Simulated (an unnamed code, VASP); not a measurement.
## One calculation of CsMg3, two programs

```xyz
4
Lattice="3.7274 0.0000 0.0000 0.0000 4.8679 0.0000 0.0000 0.0000 8.3779" Properties=species:S:1:pos:R:3 pbc="T T T"
Cs    1.8637    0.0000    1.1527
Mg    1.8637    2.4339    6.2754
Mg    0.0000    2.4339    3.7632
Mg    0.0000    0.0000    5.5645
```

Change from the starting cell: volume scaled by 0.98.

Alike in both runs: task single point; functional PBE; k mesh 7 × 6 × 3; occupations fermi-dirac, width 0.05 eV; no spin polarisation.

```csv
,VASP,unnamed code
version,VASP 6.6.1,unnamed code
potentials or method,"VASP PAW PBE potentials, release 64 (Cs_sv, Mg)",unnamed-code PAW
plane-wave cutoff (eV),520,420
valence electrons in the cell,15,39
```

```csv
,VASP,unnamed code,unnamed code less VASP
gap on the k mesh at the Fermi level (eV),none,none,-
pressure (GPa),0.3,0.3,+0.03
largest component of the traceless stress (GPa),0.71,0.71,-0.003
rms of the force components (eV/Å),0.028,0.029,+0.0004
```

Atom by atom the forces differ by 0.003 eV/Å (rms over components). A gap of «none» marks a metal or a gap that the smearing closes. With one functional, cell and mesh, what is left measures potentials, basis and numerics. The two sets of potentials don't hold the same shells in valence.

The runs have no spin-orbit coupling, so splittings on Cs are missing.

How long it took:

- unnamed code: 12 s of wall time on 2 threads of an Intel Xeon at 2.5 GHz (Skylake/Cascade Lake), started by `dft run input.yaml --threads 2 --pin off --max-ram 5120MiB --backend cpu --events-out ev --progress --plain --runs-dir out`.

Each run was timed once on a shared host, so it is rough. A time includes anything else that the run computed. The unnamed code was a development build. These times show the scale of the cost.
